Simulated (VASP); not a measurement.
# CaPd (Pm-3m) in VASP: relaxation of cell and atoms with PBEsol

Aim: the relaxation of cell and atoms of CaPd with PBEsol.

Program: VASP 6.6.1. These are calculated values, not measurements. Logs are shortened: lines on timing, memory, paths and dates and some standing lists are left out, and cuts for length are marked.

## 1. The cell of the first run

The structure is cubic, space group Pm-3m (No. 221). The conventional cell has a = 3.506 Å, b = 3.506 Å, c = 3.506 Å, α = 90.00°, β = 90.00°, γ = 90.00°. Within 4.0 Å of Ca (site symmetry m-3m) lie 8 Pd at 3.04 Å and 6 Ca at 3.51 Å. Pd (site symmetry m-3m) has 8 Ca at 3.04 Å and 6 Pd at 3.51 Å within 4.0 Å.

## 2. Relaxation of cell and atoms, PBEsol

File INCAR:

```
ALGO = Normal
EDIFF = 1E-7
EDIFFG = -0.002
ENCUT = 500
GGA = PS
GGA_COMPAT = False
IBRION = 2
ISIF = 3
ISMEAR = -1
LASPH = True
LCHARG = False
LREAL = False
LWAVE = False
NELM = 120
NELMIN = 4
NSW = 100
PREC = Accurate
SIGMA = 0.1
```

File KPOINTS:

```
k-points
0
Gamma
  10 10 10
```

File POSCAR:

```
CaPd
1.0
    3.5056854800      0.0000000000      0.0000000000
    0.0000000000      3.5056854800      0.0000000000
    0.0000000000      0.0000000000      3.5056854800
Ca Pd
1 1
Direct
    0.0000000000      0.0000000000      0.0000000000
    0.5000000000      0.5000000000      0.5000000000
```

Potentials or basis: VASP PAW PBE potentials, release 64 (Ca_sv, Pd).

Command:

```bash
$ cat potpaw_PBE.64/Ca_sv/POTCAR potpaw_PBE.64/Pd/POTCAR > POTCAR
$ mpirun -np 1 vasp_std > vasp.out
```

OUTCAR:

```text
EDIFF = 1E-7
   EDIFFG = -0.002
   ENCUT = 500
   GGA = PS
   IBRION = 2
   ISIF = 3
   ISMEAR = -1
   LASPH = True
   LREAL = False
   NELM = 120
   NELMIN = 4
   NSW = 100
   PREC = Accurate

 ion  position               nearest neighbor table
   1  0.000  0.000  0.000-   2 3.04   2 3.04   2 3.04   2 3.04   2 3.04   2 3.04   2 3.04   2 3.04

   2  0.500  0.500  0.500-   1 3.04   1 3.04   1 3.04   1 3.04   1 3.04   1 3.04   1 3.04   1 3.04

  LATTYP: Found a simple cubic cell.
 ALAT       =     3.5056854800

  Lattice vectors:

 A1 = (   3.5056854800,   0.0000000000,   0.0000000000)
 A2 = (   0.0000000000,   3.5056854800,   0.0000000000)
 A3 = (   0.0000000000,   0.0000000000,   3.5056854800)

Analysis of symmetry for initial positions (statically):
=====================================================================
 Subroutine PRICEL returns:
 Original cell was already a primitive cell.

 Routine SETGRP: Setting up the symmetry group for a
 simple cubic supercell.

 Subroutine GETGRP returns: Found 48 space group operations
 (whereof 48 operations were pure point group operations)
 out of a pool of 48 trial point group operations.

The static configuration has the point symmetry O_h .

Analysis of symmetry for dynamics (positions and initial velocities):
=====================================================================
 Subroutine PRICEL returns:
 Original cell was already a primitive cell.

 Routine SETGRP: Setting up the symmetry group for a
 simple cubic supercell.

 Subroutine GETGRP returns: Found 48 space group operations
 (whereof 48 operations were pure point group operations)
 out of a pool of 48 trial point group operations.

The dynamic configuration has the point symmetry O_h .

 Subroutine INISYM returns: Found 48 space group operations
 (whereof 48 operations are pure point group operations),
 and found     1 'primitive' translations

----------------------------------------------------------------------------------------

                                     Primitive cell

  volume of cell :      43.0843

  direct lattice vectors                    reciprocal lattice vectors
     3.505685480  0.000000000  0.000000000     0.285250918  0.000000000  0.000000000
     0.000000000  3.505685480  0.000000000     0.000000000  0.285250918  0.000000000
     0.000000000  0.000000000  3.505685480     0.000000000  0.000000000  0.285250918

  length of vectors
     3.505685480  3.505685480  3.505685480     0.285250918  0.285250918  0.285250918

  position of ions in fractional coordinates (direct lattice)
     0.000000000  0.000000000  0.000000000
     0.500000000  0.500000000  0.500000000

  ion indices of the primitive-cell ions
   primitive index   ion index
                 1           1
                 2           2

----------------------------------------------------------------------------------------

 KPOINTS: k-points

Automatic generation of k-mesh.
 Grid dimensions read from file:
 generate k-points for:   10   10   10

 Generating k-lattice:

  Cartesian coordinates                     Fractional coordinates (reciprocal lattice)
     0.028525092  0.000000000  0.000000000     0.100000000  0.000000000  0.000000000
     0.000000000  0.028525092  0.000000000     0.000000000  0.100000000  0.000000000
     0.000000000  0.000000000  0.028525092     0.000000000  0.000000000  0.100000000

  Length of vectors
     0.028525092  0.028525092  0.028525092

  Shift w.r.t. Gamma in fractional coordinates (k-lattice)
     0.000000000  0.000000000  0.000000000

 Subroutine IBZKPT returns following result:
 ===========================================

 Found     56 irreducible k-points:

 Following reciprocal coordinates:
            Coordinates               Weight
  0.000000  0.000000  0.000000      1.000000
  0.100000  0.000000  0.000000      6.000000
  0.200000  0.000000  0.000000      6.000000
  0.300000  0.000000  0.000000      6.000000
  0.400000  0.000000  0.000000      6.000000
  0.500000  0.000000  0.000000      3.000000
[... 16 lines left out ...]
  0.200000  0.100000  0.100000     24.000000
  0.300000  0.100000  0.100000     24.000000
 [... further k-points ...]
   k-points           NKPTS =     56   k-points in BZ     NKDIM =     56   number of bands    NBANDS=     14
   number of dos      NEDOS =    301   number of ions     NIONS =      2
   total plane-waves  NPLWV =  21952
   dimension x,y,z NGX =    28 NGY =   28 NGZ =   28
   dimension x,y,z NGXF=    56 NGYF=   56 NGZF=   56
   ions per type =               1   1
   NGX,Y,Z   is equivalent  to a cutoff of  13.28, 13.28, 13.28 a.u.
   NGXF,Y,Z  is equivalent  to a cutoff of  26.56, 26.56, 26.56 a.u.
 SYSTEM =  unknown system
   PREC   = accura    normal or accurate (medium, high low for compatibility)
   ISTART =      0    job   : 0-new  1-cont  2-samecut
   ICHARG =      2    charge: 1-file 2-atom 10-const
   ISPIN  =      1    spin polarized calculation?
   LNONCOLLINEAR =      F non collinear calculations
   LSORBIT =      F    spin-orbit coupling
   LASPH  =      T    aspherical Exc in radial PAW
   ENCUT  =  500.0 eV  36.75 Ry    6.06 a.u.   6.39  6.39  6.39*2*pi/ulx,y,z
   NELM   =    120;   NELMIN=  4; NELMDL= -5     # of ELM steps
   EDIFF  = 0.1E-06   stopping-criterion for ELM
   LREAL  =      F    real-space projection
   EDIFFG = -.2E-02   stopping-criterion for IOM
   NSW    =    100    number of steps for IOM
   IBRION =      2    ionic relax: 0-MD 1-quasi-New 2-CG
   NFREE  =      1    steps in history (QN), initial steepest desc. (CG)
   ISIF   =      3    stress and relaxation
   ISYM   =      2    0-nonsym 1-usesym 2-fastsym
   POTIM  = 0.5000    time-step for ionic-motion
   TEBEG  =    0.0;   TEEND  =   0.0 temperature during run
   PSTRESS=    0.0 pullay stress
   NELECT =      20.0000    total number of electrons
   NUPDOWN=      -1.0000    fix difference up-down
   EMIN   =  10.00;   EMAX   =-10.00  energy-range for DOS
   EFERMI =   0.00;   METHOD = LEGACY
   ISMEAR =    -1;   SIGMA  =   0.10  broadening in eV -4-tet -1-fermi 0-gaus
   EFERMI_NEDOS =   21; number of points for ismear=-14 and -15
   IALGO  =     38    algorithm
   IMIX   =      4    mixing-type and parameters
     AMIX     =   0.40;   BMIX     =  1.00
     AMIX_MAG =   1.60;   BMIX_MAG =  1.00
  volume/ion in A,a.u.               =      21.54       145.37
  Fermi-wavevector in a.u.,A,eV,Ry     =   1.267589  2.395396 21.861603  1.606782
  Thomas-Fermi vector in A             =   2.400729
   LORBIT       =      0    0 simple, 1 ext, 2 COOP (PROOUT), +10 PAW based schemes
   GGA     = PS    functional components
   LHFCALC =     F    Hartree Fock is set to
   AEXX    =    0.0000 exact exchange contribution
   IVDW    =     0    specifies the selected vdW correction
   LEPSILON=     F    determine dielectric tensor
   LRPA    =     F    only Hartree local field effects (RPA)
 conjugate gradient relaxation of ions
 non-spin polarized calculation
  energy-cutoff  :      500.00
  volume of cell :       43.08
 maximum number of plane-waves:      1108
 NGX is ok and might be reduce to    28
   NGX = 13   NGY = 13   NGZ = 13

--------------------------------------- Ionic step        1  -------------------------------------------

 number of electron      19.9999996 magnetization

 Free energy of the ion-electron system (eV)
  ---------------------------------------------------
  ext. energy  EPLUGINS =         0.00000000
  ---------------------------------------------------
  free energy    TOTEN  =        -9.32192886 eV

  energy without entropy =       -9.29901021  energy(sigma->0) =       -9.31046954

------------------------ aborting loop because EDIFF is reached ----------------------------------------

  FORCE on cell =-STRESS in cart. coord.  units (eV):
  Direction    XX          YY          ZZ          XY          YZ          ZX
  --------------------------------------------------------------------------------------
  -------------------------------------------------------------------------------------
  Total       -0.4667022     -0.4667022     -0.4667022     -0.0000000     -0.0000000     -0.0000000
  in kB      -17.3552769    -17.3552769    -17.3552769     -0.0000000     -0.0000000     -0.0000000
  external PRESSURE =     -17.3552769 kB  Pullay stress =       0.0000000 kB

 VOLUME and BASIS-vectors are now :
 -----------------------------------------------------------------------------
  energy-cutoff  :      500.00
  volume of cell :       43.08
      direct lattice vectors                 reciprocal lattice vectors
     3.505685480  0.000000000  0.000000000     0.285250918  0.000000000  0.000000000
     0.000000000  3.505685480  0.000000000     0.000000000  0.285250918  0.000000000
     0.000000000  0.000000000  3.505685480     0.000000000  0.000000000  0.285250918
[... 37 lines left out ...]
 POSITION                                       TOTAL-FORCE (eV/Angst)
 -----------------------------------------------------------------------------------
      0.00000      0.00000      0.00000         0.000000      0.000000      0.000000
      1.73311      1.73311      1.73311        -0.000000     -0.000000      0.000000
 -----------------------------------------------------------------------------------
    total drift:                                0.000000      0.000000      0.000000

  FREE ENERGIE OF THE ION-ELECTRON SYSTEM (eV)
  ---------------------------------------------------
  free  energy   TOTEN  =        -9.3286487235 eV

  energy  without entropy=       -9.3053927086  energy(sigma->0) =       -9.31702072

--------------------------------------- Ionic step        3  -------------------------------------------

 number of electron      20.0000003 magnetization

 Free energy of the ion-electron system (eV)
  ---------------------------------------------------
  ext. energy  EPLUGINS =         0.00000000
  ---------------------------------------------------
  free energy    TOTEN  =        -9.32883547 eV

  energy without entropy =       -9.30563568  energy(sigma->0) =       -9.31723557

 E-fermi :   5.4817     XC(G=0): -10.8117

 val. band max:        5.4351922529   @ k =   0.5000   0.4000   0.0000
 cond. band min:       5.5555796236   @ k =   0.5000   0.4000   0.4000
 fundamental gap:      0.1203873707
 Fermi energy:         5.4817175286

 k-point     1 :       0.0000    0.0000    0.0000
  band No.  band energies     occupation
      1     -34.6768      2.00000
      2     -15.6904      2.00000
      3     -15.6904      2.00000
      4     -15.6904      2.00000
      5       0.1834      2.00000
      6       2.0555      2.00000
      7       2.0555      2.00000
      8       3.4792      2.00000
      9       3.4792      2.00000
     10       3.4792      2.00000
     11       8.5724      0.00000
     12       8.5724      0.00000
     13      11.4445      0.00000
     14      11.4445      0.00000

 k-point     2 :       0.1000    0.0000    0.0000
  band No.  band energies     occupation
      1     -34.6744      2.00000
      2     -15.7192      2.00000
      3     -15.6887      2.00000
      4     -15.6887      2.00000
      5       0.3419      2.00000
      6       2.0946      2.00000
      7       2.1329      2.00000
      8       3.4542      2.00000
      9       3.4542      2.00000
     10       3.4933      2.00000
[... 362 lines left out ...]
 k-point    24 :       0.3000    0.1000    0.1000
  band No.  band energies     occupation
      1     -34.6559      2.00000
      2     -15.8762      2.00000
      3     -15.7026      2.00000
      4     -15.7010      2.00000
      5       1.6604      2.00000
      6       2.4388      2.00000
      7       2.7423      2.00000
      8       3.2388      2.00000
      9       3.3126      2.00000
     10       3.4937      2.00000
     11       7.3644      0.00000
     12       8.2315      0.00000
     13       9.4334      0.00000
     14       9.4714      0.00000

 [... further k-points ...]

------------------------ aborting loop because EDIFF is reached ----------------------------------------

  FORCE on cell =-STRESS in cart. coord.  units (eV):
  Direction    XX          YY          ZZ          XY          YZ          ZX
  --------------------------------------------------------------------------------------
  -------------------------------------------------------------------------------------
  Total        0.0012701      0.0012701      0.0012701     -0.0000000     -0.0000000      0.0000000
  in kB        0.0486329      0.0486329      0.0486329     -0.0000000     -0.0000000      0.0000000
  external PRESSURE =       0.0486329 kB  Pullay stress =       0.0000000 kB

 VOLUME and BASIS-vectors are now :
 -----------------------------------------------------------------------------
  energy-cutoff  :      500.00
  volume of cell :       41.84
      direct lattice vectors                 reciprocal lattice vectors
     3.471690897  0.000000000 -0.000000000     0.288044077  0.000000000  0.000000000
    -0.000000000  3.471690897 -0.000000000     0.000000000  0.288044077  0.000000000
    -0.000000000 -0.000000000  3.471690897     0.000000000  0.000000000  0.288044077

 POSITION                                       TOTAL-FORCE (eV/Angst)
 -----------------------------------------------------------------------------------
      0.00000      0.00000      0.00000         0.000000      0.000000      0.000000
      1.73585      1.73585      1.73585        -0.000000     -0.000000      0.000000
 -----------------------------------------------------------------------------------
    total drift:                                0.000000      0.000000      0.000000

  FREE ENERGIE OF THE ION-ELECTRON SYSTEM (eV)
  ---------------------------------------------------
  free  energy   TOTEN  =        -9.3288354680 eV

  energy  without entropy=       -9.3056356751  energy(sigma->0) =       -9.31723557

 reached required accuracy - stopping structural energy minimisation
```

It took 65 s on 1 thread of Intel Xeon 8481C, shared host; peak memory 0.19 GiB.

Results:

```
Free energy                           : -9.3288 eV
Relaxed volume                        : 20.92 Å³/atom
Relaxed cell                          : a = 3.472 Å, b = 3.472 Å, c = 3.472 Å, α = 90.00°, β = 90.00°, γ = 90.00°
Space group after relaxing (to 0.1 Å) : Pm-3m (No. 221)
Energy gained by relaxing             : 3.5 meV/atom
Ionic steps                           : 3
Pressure after relaxing               : 0.0 GPa
Band gap on the k mesh                : zero (bands 10 and 11 overlap by 0.77 eV)
```

The path:
```tsv
step	energy change (eV)	largest force (eV/Å)	pressure (GPa)	volume (Å³)
1	0.0000	0.0000	-1.74	43.08
2	-0.0067	0.0000	0.31	41.65
3	-0.0069	0.0000	0.00	41.84
```

Final structure:
```
Ca Pd
1.0
     3.47169    0.00000    0.00000
     0.00000    3.47169    0.00000
     0.00000    0.00000    3.47169
Ca Pd
1 1
Direct
  0.00000 0.00000 0.00000
  0.50000 0.50000 0.50000
```

Caveat: the PAW data sets were made with another functional, which shifts forces and pressure a little.

The gap in the log of VASP goes by the Fermi energy; the results here count the filled bands.